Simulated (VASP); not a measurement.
# SrCa (P-6m2) in VASP: further runs

The runs below take SrCa through single point, with PBEsol.

Everything below comes from runs of VASP 6.6.1. Logs are shortened: lines on timing, memory, paths and dates and some standing lists are left out, and cuts for length are marked.

## 1. The cell of the first run

Symmetry: P-6m2, No. 187, hexagonal system. Conventional cell: a = 4.128 Å, b = 4.128 Å, c = 6.789 Å, α = 90.00°, β = 90.00°, γ = 120.00°. Sr (site symmetry -6m2) has 6 Sr at 4.13 Å and 6 Ca at 4.15 Å within 5.4 Å. Ca (site symmetry -6m2) has 6 Ca at 4.13 Å and 6 Sr at 4.15 Å within 5.4 Å.

## 2. Single point, PBEsol

File INCAR:

```
PREC = Accurate ; ENCUT = 500
EDIFF = 1E-6 ; ISMEAR = -1
SIGMA = 0.1 ; LREAL = F
LASPH = T ; NELM = 120
ALGO = Normal ; ISIF = 2
LWAVE = F ; LCHARG = F
GGA = PS ; NBANDS = 17
GGA_COMPAT = F
```

File KPOINTS:

```
regular mesh
0
Gamma
  8 8 5
```

File POSCAR:

```
SrCa
1.0
    4.1283400000      0.0000000000      0.0000000000
   -2.0641700000      3.5752500000      0.0000000000
    0.0000000000      0.0000000000      6.7887500000
Sr Ca
1 1
Direct
    0.6666666667      0.3333333333      0.5000000000
    0.0000000000      0.0000000000      0.0000000000
```

Potentials or basis: VASP PAW PBE potentials, release 64 (Sr_sv, Ca_sv).

On the command line:

```bash
$ cat potpaw_PBE.64/Sr_sv/POTCAR potpaw_PBE.64/Ca_sv/POTCAR > POTCAR
$ mpirun -np 1 vasp_std > vasp.out
```

OUTCAR:

```text
PREC = Accurate
   ENCUT = 500
   EDIFF = 1E-6
   ISMEAR = -1
   LREAL = F
   LASPH = T
   NELM = 120
   ISIF = 2
   GGA = PS

 ion  position               nearest neighbor table
   1  0.667  0.333  0.500-   2 4.15   2 4.15   2 4.15   2 4.15   2 4.15   2 4.15
   2  0.000  0.000  0.000-   1 4.15   1 4.15   1 4.15   1 4.15   1 4.15   1 4.15

  LATTYP: Found a hexagonal cell.
 ALAT       =     4.1283400000
 C/A-ratio  =     1.6444260889

  Lattice vectors:

 A1 = (   4.1283400000,   0.0000000000,   0.0000000000)
 A2 = (  -2.0641700000,   3.5752500000,   0.0000000000)
 A3 = (   0.0000000000,   0.0000000000,   6.7887500000)

Analysis of symmetry for initial positions (statically):
=====================================================================
 Subroutine PRICEL returns:
 Original cell was already a primitive cell.

 Routine SETGRP: Setting up the symmetry group for a
 hexagonal supercell.

 Subroutine GETGRP returns: Found 12 space group operations
 (whereof 12 operations were pure point group operations)
 out of a pool of 24 trial point group operations.

The static configuration has the point symmetry D_3h.

Analysis of symmetry for dynamics (positions and initial velocities):
=====================================================================
 Subroutine PRICEL returns:
 Original cell was already a primitive cell.

 Routine SETGRP: Setting up the symmetry group for a
 hexagonal supercell.

 Subroutine GETGRP returns: Found 12 space group operations
 (whereof 12 operations were pure point group operations)
 out of a pool of 24 trial point group operations.

The dynamic configuration has the point symmetry D_3h.

 Subroutine INISYM returns: Found 12 space group operations
 (whereof 12 operations are pure point group operations),
 and found     1 'primitive' translations

----------------------------------------------------------------------------------------

                                     Primitive cell

  volume of cell :     100.2009

  direct lattice vectors                    reciprocal lattice vectors
     4.128340000  0.000000000  0.000000000     0.242228111  0.139850360  0.000000000
    -2.064170000  3.575250000  0.000000000     0.000000000  0.279700720  0.000000000
     0.000000000  0.000000000  6.788750000     0.000000000  0.000000000  0.147302523

  length of vectors
     4.128340000  4.128342325  6.788750000     0.279700878  0.279700720  0.147302523

  position of ions in fractional coordinates (direct lattice)
[... 77 lines left out ...]
   ENCUT  =  500.0 eV  36.75 Ry    6.06 a.u.   7.53  7.53 12.38*2*pi/ulx,y,z
   NELM   =    120;   NELMIN=  2; NELMDL= -5     # of ELM steps
   EDIFF  = 0.1E-05   stopping-criterion for ELM
   LREAL  =      F    real-space projection
   EDIFFG = 0.1E-04   stopping-criterion for IOM
   NSW    =      0    number of steps for IOM
   IBRION =     -1    ionic relax: 0-MD 1-quasi-New 2-CG
   NFREE  =      0    steps in history (QN), initial steepest desc. (CG)
   ISIF   =      2    stress and relaxation
   ISYM   =      2    0-nonsym 1-usesym 2-fastsym
   POTIM  = 0.5000    time-step for ionic-motion
   TEBEG  =    0.0;   TEEND  =   0.0 temperature during run
   PSTRESS=    0.0 pullay stress
   NELECT =      20.0000    total number of electrons
   NUPDOWN=      -1.0000    fix difference up-down
   EMIN   =  10.00;   EMAX   =-10.00  energy-range for DOS
   EFERMI =   0.00;   METHOD = LEGACY
   ISMEAR =    -1;   SIGMA  =   0.10  broadening in eV -4-tet -1-fermi 0-gaus
   EFERMI_NEDOS =   21; number of points for ismear=-14 and -15
   IALGO  =     38    algorithm
   IMIX   =      4    mixing-type and parameters
     AMIX     =   0.40;   BMIX     =  1.00
     AMIX_MAG =   1.60;   BMIX_MAG =  1.00
  volume/ion in A,a.u.               =      50.10       338.09
  Fermi-wavevector in a.u.,A,eV,Ry     =   0.956741  1.807978 12.454131  0.915353
  Thomas-Fermi vector in A             =   2.085696
   LORBIT       =      0    0 simple, 1 ext, 2 COOP (PROOUT), +10 PAW based schemes
   GGA     = PS    functional components
   LHFCALC =     F    Hartree Fock is set to
   AEXX    =    0.0000 exact exchange contribution
   IVDW    =     0    specifies the selected vdW correction
   LEPSILON=     F    determine dielectric tensor
   LRPA    =     F    only Hartree local field effects (RPA)
 non-spin polarized calculation
  energy-cutoff  :      500.00
  volume of cell :      100.20
 maximum number of plane-waves:      2575
   NGX = 15   NGY = 15   NGZ = 25

 number of electron      19.9999998 magnetization

 Free energy of the ion-electron system (eV)
  ---------------------------------------------------
  ext. energy  EPLUGINS =         0.00000000
  ---------------------------------------------------
  free energy    TOTEN  =        -3.94303630 eV

  energy without entropy =       -3.85982417  energy(sigma->0) =       -3.90143024

 E-fermi :   1.5472     XC(G=0):  -7.5065

 val. band max:        1.5345155962   @ k =   0.2500   0.2500   0.2000
 cond. band min:       1.5963918145   @ k =   0.2500   0.1250   0.0000
 fundamental gap:      0.0618762183
 Fermi energy:         1.5471954092

 k-point     1 :       0.0000    0.0000    0.0000
  band No.  band energies     occupation
      1     -40.6391      2.00000
      2     -34.8173      2.00000
      3     -21.6942      2.00000
      4     -21.6553      2.00000
      5     -21.6553      2.00000
      6     -16.8186      2.00000
[... 457 lines left out ...]
      4     -21.6874      2.00000
      5     -21.6675      2.00000
      6     -16.9089      2.00000
[... 9 lines left out ...]
     16       4.5960      0.00000
     17       5.1917      0.00000

 [... further k-points ...]

------------------------ aborting loop because EDIFF is reached ----------------------------------------

  FORCE on cell =-STRESS in cart. coord.  units (eV):
  Direction    XX          YY          ZZ          XY          YZ          ZX
  --------------------------------------------------------------------------------------
  -------------------------------------------------------------------------------------
  Total       -0.5673230     -0.5673239     -0.7157075      0.0000000      0.0000000     -0.0000000
  in kB       -9.0712951     -9.0713087    -11.4439105      0.0000000      0.0000000     -0.0000000
  external PRESSURE =      -9.8621714 kB  Pullay stress =       0.0000000 kB

 VOLUME and BASIS-vectors are now :
 -----------------------------------------------------------------------------
  energy-cutoff  :      500.00
  volume of cell :      100.20
      direct lattice vectors                 reciprocal lattice vectors
     4.128340000  0.000000000  0.000000000     0.242228111  0.139850360  0.000000000
    -2.064170000  3.575250000  0.000000000     0.000000000  0.279700720  0.000000000
     0.000000000  0.000000000  6.788750000     0.000000000  0.000000000  0.147302523

 POSITION                                       TOTAL-FORCE (eV/Angst)
 -----------------------------------------------------------------------------------
      2.06417      1.19175      3.39438        -0.000000      0.000000      0.000000
      0.00000      0.00000      0.00000         0.000000     -0.000000      0.000000
 -----------------------------------------------------------------------------------
    total drift:                               -0.000000     -0.000002      0.000000

  FREE ENERGIE OF THE ION-ELECTRON SYSTEM (eV)
  ---------------------------------------------------
  free  energy   TOTEN  =        -3.9430363039 eV

  energy  without entropy=       -3.8598241710  energy(sigma->0) =       -3.90143024
```

stdout:

```text
POSCAR found type information on POSCAR SrCa
 POSCAR found :  2 types and       2 ions
 scaLAPACK will be used
 -----------------------------------------------------------------------------
|                                                                             |
|                                                                             |
|     You enforced a specific xc type in the INCAR file but a different       |
|     I HOPE YOU KNOW WHAT YOU ARE DOING!                                     |
|                                                                             |
 -----------------------------------------------------------------------------

 LDA part: xc-table for (Slater+PW92), standard interpolation
 POSCAR, INCAR and KPOINTS ok, starting setup
 FFT: planning ... GRIDC
 FFT: planning ... GRID_SOFT
 FFT: planning ... GRID
 WAVECAR not read
 entering main loop
```

Wall time 52 s (1 thread of Intel Xeon 8259CL, shared host); peak memory 0.23 GiB.

Results:

```yaml
Free_energy: -3.9430 eV
Pressure: -1.0 GPa
Band_gap_on_the_k_mesh: zero (bands 10 and 11 overlap by 0.32 eV)
```

Caveat: the PAW data sets were made with another functional, which shifts forces and pressure a little.

## 3. Single point, PBEsol

This run uses another cell than the first one, of 51.60 Å³/atom.

File INCAR:

```
SYSTEM = SrCa
ALGO = Normal
EDIFF = 1E-6
ENCUT = 500
GGA = PS
GGA_COMPAT = .False.
ISIF = 2
ISMEAR = -1
LASPH = .True.
LCHARG = .False.
LREAL = .False.
LWAVE = .False.
NBANDS = 17
NELM = 120
PREC = Accurate
SIGMA = 0.1
```

File KPOINTS:

```
k-points
0
Gamma
  8 8 5
  0 0 0
```

File POSCAR:

```
SrCa
1.0
    4.1692173119      0.0000000000      0.0000000000
   -2.0846086560      3.6106508171      0.0000000000
    0.0000000000      0.0000000000      6.8559697182
Sr Ca
1 1
Direct
    0.6666666667      0.3333333333      0.5000000000
    0.0000000000      0.0000000000      0.0000000000
```

Potentials or basis: VASP PAW PBE potentials, release 64 (Sr_sv, Ca_sv).

On the command line:

```bash
$ cat potpaw_PBE.64/Sr_sv/POTCAR potpaw_PBE.64/Ca_sv/POTCAR > POTCAR
$ mpirun -np 1 vasp_std > vasp.out
```

Wall time 46 s (1 thread of Intel Xeon 8259CL, shared host); peak memory 0.23 GiB.

The run converged. Its results:

```yaml
Free_energy: -3.9219 eV
Pressure: -1.3 GPa
Band_gap_on_the_k_mesh: zero (bands 10 and 11 overlap by 0.35 eV)
```

Stress tensor (GPa, compression positive):
```
-1.22  0.00  0.00
 0.00 -1.22  0.00
 0.00  0.00 -1.47
```

Levels at points of the mesh, in eV from the Fermi level:
```
           k point  band 8  band 9  band 10  band 11  band 12  band 13
(0.00, 0.00, 0.00)  -18.34   -3.72    -1.08    -0.09     2.12     2.12
(0.50, 0.00, 0.00)  -18.38   -1.11    -0.57     0.17     0.33     1.28
```

Caveat: the PAW data sets were made with another functional, which shifts forces and pressure a little.

## 4. Single point, PBEsol

This run uses another cell than the first one, of 53.11 Å³/atom.

File INCAR:

```
SYSTEM = SrCa
PREC = Accurate
ENCUT = 500
EDIFF = 1E-6
ISMEAR = -1
SIGMA = 0.1
LREAL = .FALSE.
LASPH = .TRUE.
NELM = 120
ALGO = Normal
ISIF = 2
LWAVE = .FALSE.
LCHARG = .FALSE.
GGA = PS
NBANDS = 17
GGA_COMPAT = .FALSE.
```

File KPOINTS:

```
Automatic mesh
0
G
  8 8 5
  0 0 0
```

File POSCAR:

```
SrCa
1.0
    4.2093083993      0.0000000000      0.0000000000
   -2.1046541997      3.6453707434      0.0000000000
    0.0000000000      0.0000000000      6.9218965482
Sr Ca
1 1
Direct
    0.6666666667      0.3333333333      0.5000000000
    0.0000000000      0.0000000000      0.0000000000
```

On the command line:

```bash
$ cat potpaw_PBE.64/Sr_sv/POTCAR potpaw_PBE.64/Ca_sv/POTCAR > POTCAR
$ mpirun -np 1 vasp_std > vasp.out
```

Wall time 42 s (1 thread of Intel Xeon 8259CL, shared host); peak memory 0.25 GiB.

The run converged. Its results:

- Free energy: -3.8952 eV
- Pressure: -1.6 GPa
- Band gap on the k mesh: zero (bands 10 and 11 overlap by 0.37 eV)

Stress tensor (GPa, compression positive):
```
-1.49  0.00  0.00
 0.00 -1.49  0.00
 0.00  0.00 -1.76
```

Levels at points of the mesh, in eV from the Fermi level:
```
           k point  band 6  band 7  band 8  band 9  band 10  band 11  band 12  band 13  band 14  band 15
(0.00, 0.00, 0.00)  -18.47  -18.40  -18.40   -3.67    -1.06    -0.11     2.09     2.09     2.10     2.62
(0.50, 0.00, 0.00)  -18.57  -18.45  -18.44   -1.10    -0.58     0.20     0.34     1.26     1.76     2.06
```

Caveat: the PAW data sets were made with another functional, which shifts forces and pressure a little.

## 5. Overview

| cell | gap on the mesh (eV) | pressure (GPa) |
| --- | --- | --- |
| a = 4.128, b = 4.128, c = 6.789 Å, angles 90.0, 90.0, 120.0°, 2 atoms | none | -1.0 |
| a = 4.169, b = 4.169, c = 6.856 Å, angles 90.0, 90.0, 120.0°, 2 atoms | none | -1.3 |
| a = 4.209, b = 4.209, c = 6.922 Å, angles 90.0, 90.0, 120.0°, 2 atoms | none | -1.6 |

Alike in all rows: task single point; level PBEsol; potentials or basis VASP PAW PBE potentials, release 64 (Sr_sv, Ca_sv); no spin polarisation; k mesh 8 × 8 × 5; cutoff (eV) 500; smearing fermi-dirac 0.1 eV.

Caveats: the PAW data sets were made with another functional, which shifts forces and pressure a little.

Total energies depend on the potentials used, so only differences within one code and one set of settings carry meaning.

The gap in the log of VASP goes by the Fermi energy; the results here count the filled bands.